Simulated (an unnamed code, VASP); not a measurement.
# InAs: VASP beside the unnamed code, part 2 of 2

Wanted: the spread between two codes on one cell, functional and k mesh. The cell is taken from a series of runs on this material, whose earlier steps may have relaxed, scaled, displaced or heated it; both programs get it as it stands.

VASP 6.6.1 and the unnamed code.

So far: Set-up; VASP: zone-centre phonons, r2SCAN.

## (3) the unnamed code: zone-centre phonons, r2SCAN

Level of this step: the unnamed code beside VASP: Kohn-Sham DFT, plane waves, r2SCAN (unnamed code).

The unnamed code runs on its default PAW (the set named soft_2) files.

The same cell, functional, mesh and smearing now go to the unnamed code, which takes its cutoff from its data sets.

Input file input.yaml:

```yaml
crystal:
  lattice:
    - [0.0, 3.0546610122, 3.0546610122]
    - [3.0546610122, 0.0, 3.0546610122]
    - [3.0546610122, 3.0546610122, 0.0]
  atoms:
    - { symbol: In, position: [0.0, 0.0, 0.0] }
    - { symbol: As, position: [0.25, 0.25, 0.25] }
kpoints:
  mp_grid: { grid: [12, 12, 12] }
hamiltonian:
  xc: r2scan
scf:
  occupations: { method: methfessel_paxton, width: 0.2 }
output:
  eigenvalues: true
phonons:
  method: dfpt
```

Started as:

```console
$ dft run input.yaml --threads 8 --pin off --max-ram 16384MiB --backend cpu --events-out ev --progress --plain --runs-dir out
```

Numbers of over 12 decimals in the logs are rounded to 6 here.

The log of the run:

```text
Engine: dft, aarch64-unknown-linux-gnu
Pseudopotentials: kind: paw
Pseudopotential: In, paw, valence charge 13, recommended cutoff 500 eV (meta_gga), In.paw
Pseudopotential: As, paw, valence charge 15, recommended cutoff 500 eV (meta_gga), As.paw
Functional definition: r2SCAN
  parameter k0 = 0.174
  parameter k1 = 0.065
  parameter a1 = 4.9479
  exchange = r2scan_x(k0 = k0, k1 = k1, a1 = a1)
  correlation = r2scan_c
Crystal: 2 atoms, lattice volume = 57.006 Å³
Basis set: ecut = 500 eV, 1459 PW (Γ), exchange–correlation on 160×160×160 points (125 copies of the dense FFT grid, shifted against one another)
Bands: 18, of which v1, the nominal top of the filled ones, is band 14 counted from 1 (13 counted from 0)
Symmetry: 24 space group operations
k-points: 280 of 1728 (irreducible under 4 space group operations, time reversal used)
Non-local potential: In, projectors of the file, l = 0: 2, l = 1: 2, l = 2: 2, l = 3: 2
Non-local potential: As, projectors of the file, l = 0: 2, l = 1: 2, l = 2: 3, l = 3: 1
PAW form: soft (Blöchl's): semilocal exchange-correlation on the pseudo side does not see the compensation charge
PAW frozen core: In, regenerated for the run's functional (the file was generated under x = pbe(κ = 0.804, μ = 0.219515), c = pbe(β = 0.066725))
PAW frozen core: As, regenerated for the run's functional (the file was generated under x = pbe(κ = 0.804, μ = 0.219515), c = pbe(β = 0.066725))
PAW one-centre angular grid: In, 590 points (default); XC on 289 of its mesh's 2783 points in the sphere
PAW one-centre angular grid: As, 590 points (default); XC on 160 Gauss nodes
Initial density: superposition of atomic densities (neutral atoms: chi_scale 0, normalization atom), corrected by the library's trained network
Initial wavefunctions: pseudopotential atomic-orbital guess
Functional: x = r2scan, c = r2scan; τ floored in thin density (d = 2e-4 eV/Å³)
SCF iter   1: F=—  HF=-10477.172966 eV  |F-HF|=—  |Δ(HF+E_count)|=         —  Δρ=5.94e-3  dr2=1.15e-2  dr2_τ=7.50e-3  ethr=1.77e-3  ⟨swp⟩=5.0  Hψ=24768  notcnv=0
preconditioner: auto → none  [insulator: Δε(μ)=0.947 eV  Ē_g=15.398 eV  σ=0.200 eV  W_gap=0.57  n_scr=14 (ndim 8)  ℏωp=20.9 eV  f_vac=0.115  D(μ)=0.05/eV (n_scr^D=0)  ε∞_Penn≈2.8]
SCF iter   2: F=—  HF=-10477.178999 eV  |F-HF|=—  |Δ(HF+E_count)|=   6.03e-3  S|Δr|=    0.00e0  Δρ=1.67e-3  dr2=1.28e-3  dr2_τ=6.81e-5  ethr=4.09e-5  ⟨swp⟩=2.0  Hψ=11249  notcnv=0
SCF iter   3: F=—  HF=-10477.179288 eV  |F-HF|=—  |Δ(HF+E_count)|=   2.89e-4  S|Δr|=    0.00e0  Δρ=7.16e-4  dr2=1.79e-4  dr2_τ=3.74e-6  ethr=4.58e-6  ⟨swp⟩=1.2  Hψ=5443  notcnv=0
SCF iter   4: F=—  HF=-10477.179349 eV  |F-HF|=—  |Δ(HF+E_count)|=   6.06e-5  S|Δr|=    0.00e0  Δρ=6.81e-5  dr2=1.29e-6  dr2_τ=3.51e-8  ethr=6.39e-7  ⟨swp⟩=2.2  Hψ=6496  notcnv=0
SCF iter   5: F=—  HF=-10477.179350 eV  |F-HF|=—  |Δ(HF+E_count)|=   1.07e-6  S|Δr|=    0.00e0  Δρ=6.20e-6  dr2=2.89e-8  dr2_τ=9.63e-10  ethr=4.60e-9  ⟨swp⟩=3.0  Hψ=8951  notcnv=0
SCF iter   6: F=—  HF=-10477.179350 eV  |F-HF|=—  |Δ(HF+E_count)|=   1.23e-9  S|Δr|=    0.00e0  Δρ=2.05e-6  dr2=1.76e-9  dr2_τ=5.47e-11  ethr=1.03e-10  ⟨swp⟩=2.0  Hψ=8961  notcnv=0
SCF iter   7: F=—  HF=-10477.179350 eV  |F-HF|=—  |Δ(HF+E_count)|=  4.47e-10  S|Δr|=    0.00e0  Δρ=4.94e-7  dr2=1.98e-10  dr2_τ=4.38e-12  ethr=6.30e-12  ⟨swp⟩=2.0  Hψ=7561  notcnv=0
SCF iter   8: F=—  HF=-10477.179350 eV  |F-HF|=—  |Δ(HF+E_count)|=  3.82e-11  S|Δr|=    0.00e0  Δρ=2.15e-7  dr2=3.55e-11  dr2_τ=7.31e-13  ethr=1.00e-12  ⟨swp⟩=2.0  Hψ=8961  notcnv=0
SCF iter   9: F=-10477.179350 eV  HF=-10477.179350 eV  |F-HF|=1.82e-12  |Δ(HF+E_count)|=  1.46e-11  S|Δr|=    0.00e0  Δρ=5.08e-8  dr2=2.00e-12  dr2_τ=3.26e-14  ethr=1.00e-12  ⟨swp⟩=6.0  Hψ=20679  notcnv=0
SCF 1 converged in 9 iterations: F = -10477.179350 eV  dr2 = 2.00e-12
  greatest PAW one-centre occupation: 0.999 electrons in one spin orbital (limit 2), on the As atom at site 1 (counted from 0), in its partial waves of l = 2
DFPT response loops at Γ: preconditioner auto → Kerker (q_TF=auto, 2.423 Å⁻¹) (partly filled bands, converged f_vac=0.105); β = 1.00, the filter's whole step (`scf.mixing.beta` (0.50) is not read by the response loops under this deck's `scf.mixing.preconditioner`; to damp them name `kerker` or `kerker_dos`, under which they read `scf.mixing.beta`, and type it under 1.00, their step now; both keys bind the ground state too); Broyden in place of MSR1
SCF converged after 9 iterations
Stability not checked: this state was not tested for a lower state beside it, because cold or Methfessel-Paxton smearing, or corrected tetrahedra, fill the levels in a way that the test cannot read (fill_not_monotonic; see scf.lower_state_search)
Free energy (F): -10477.179350 eV
Harris-Foulkes:  -10477.179350 eV  (|F-HF|=1.82e-12)
Internal energy: -10477.179814 eV  (E = F + TS)
E sigma→0 (E₀):  -10477.179466 eV
Entropy (-TS):   0.000464 eV (0.232 meV/atom)
Fermi energy:    7.264337 eV
Step filling:    the computed levels leave a gap of 0.0816 eV = 0.4 smearing widths at the electron count; against every level under it full and every level over it empty, smearing changes F+E_penalty+E_count by +0.219 meV and its σ→0 estimate by +0.103 meV
--- Per-component energies (eV) ---
  E_band       = -340.242019
  E_kinetic    = 345.953807
  E_local      = -3319.513095  (includes V_loc(G=0)·N_el)
  E_nonlocal   = -302.039692
  E_hartree    = 1604.124099
  E_xc         = -274.697976
  E_vxc        = -190.436470  (∫ρ·V_xc dr)
  E_paw        = -6033.053475  (= ΣΔE_a)
  E_vpaw       = -94.213205  (= ΣTr[D̂ρ^β])
  E_aug_tail   = 0.000001  (compensation charges beyond the density's cutoff)
  E_vtau       = 11.758450  (kinetic-family band-sum trace: ∫τ·v_τ [+ j·A + Jᵃ·Aᵃ] dr)
  E_ewald      = -2497.461621
  E_core_change = -0.491862  (= ΣΔE_core)
  E_smearing   = 0.000464  (= −TS)
  E_closure    = -0.000000  (closes the sum)
  Σ components = -10477.179350   (vs F -10477.179350, Δ=0.00e0)
--- Band table (eV; the first three rows and the last of 280) ---
  k-point 0: bands = [... 10 lower, -4.8879, 7.2068, 7.2068, 7.2068, 7.2885, 11.4715, 11.4715, 11.4715]
  k-point 1: bands = [... 10 lower, -4.8156, 6.0418, 7.1192, 7.1192, 8.2164, 11.4948, 11.6049, 11.6049]
  k-point 2: bands = [... 10 lower, -4.6071, 4.7745, 6.9040, 6.9040, 8.7048, 11.8534, 11.9121, 11.9121]
  k-point 279: bands = [... 10 lower, -2.8649, 1.5561, 4.3046, 4.4094, 11.6702, 11.7892, 12.6201, 13.7009]
--- Phonons (Γ-DFPT): 2 representative perturbations + reference, on 280 of 1728 k-points (Σ response iterations 16) ---
  k mesh reduced under 4 symmetry operations, with k and −k counted as one. Each operation leaves every solved perturbation unchanged. A smaller set is not considered because the functional reads the kinetic-energy density
  ASR residual: 2.113e-5 → 0.000e0 eV/Å²; symmetrization residual: 7.105e-6 eV/Å²
  ASR residual per site (eV/Å²): 2.11e-5 6.04e-6
  Γ frequencies (cm⁻¹): 0.00 0.00 0.00 208.84 208.84 208.84
  non-analytic LO–TO correction: not included (Born effective charges unavailable; polar crystals: no LO–TO splitting at Γ)
```

It took 91 s on 8 threads of Arm Neoverse N1, shared host; peak memory 2.1 GiB.

## (4) Differences

Known differences besides the potentials themselves: VASP keeps PBE cores, the unnamed code makes them for the functional; the data sets hold 28 valence electrons in the unnamed code (on its default PAW (the set named soft_2) files) and 18 in VASP; the cutoff is 500 eV in the unnamed code and 550 eV in VASP; VASP uses finite displacements, the unnamed code perturbation theory. Total energies have different zeros and are not compared.

Both answers:

```
                  quantity  unnamed  VASP  difference
optical mode 1 to 3 (cm⁻¹)   208.8  209.1     -0.13 %
```

Modes are paired by rising frequency, not by their patterns, so a pair may set unlike modes beside each other; they are those without the splitting of longitudinal modes.

## (5) Summary of results

```yaml
r_m_s_difference_of_the_optical_zone_centre_modes_each_program_s_sorted_by_frequency_zone_centre_phonons_r2scan: 0.28 cm⁻¹
```

What this shows: The r.m.s. difference of the optical zone-centre modes, each program's sorted by frequency is 0.28 cm⁻¹ (zone-centre phonons, r2SCAN). The data sets hold unlike numbers of valence electrons (28 in the unnamed code and 18 in VASP), so part of the differences may come from the potentials. Such differences can come from data sets, numerical settings and the points named under the comparisons, not from the functional's error against experiment.

[Lines on the potential files, build, host, timing and source positions are cut from VASP's logs without a mark.]

[Logs are printed without paths, hosts, clocks, repeated set-up lines and the standing remarks that a program may print on its own settings, such as how far it seeks lower states.]

[Hosts, paths, dates, database ids (printed as entryN), source tags and the programs' standing remarks are cut or masked in the printed files.]

[VASP runs that did not converge can be left out without a line of their own.]
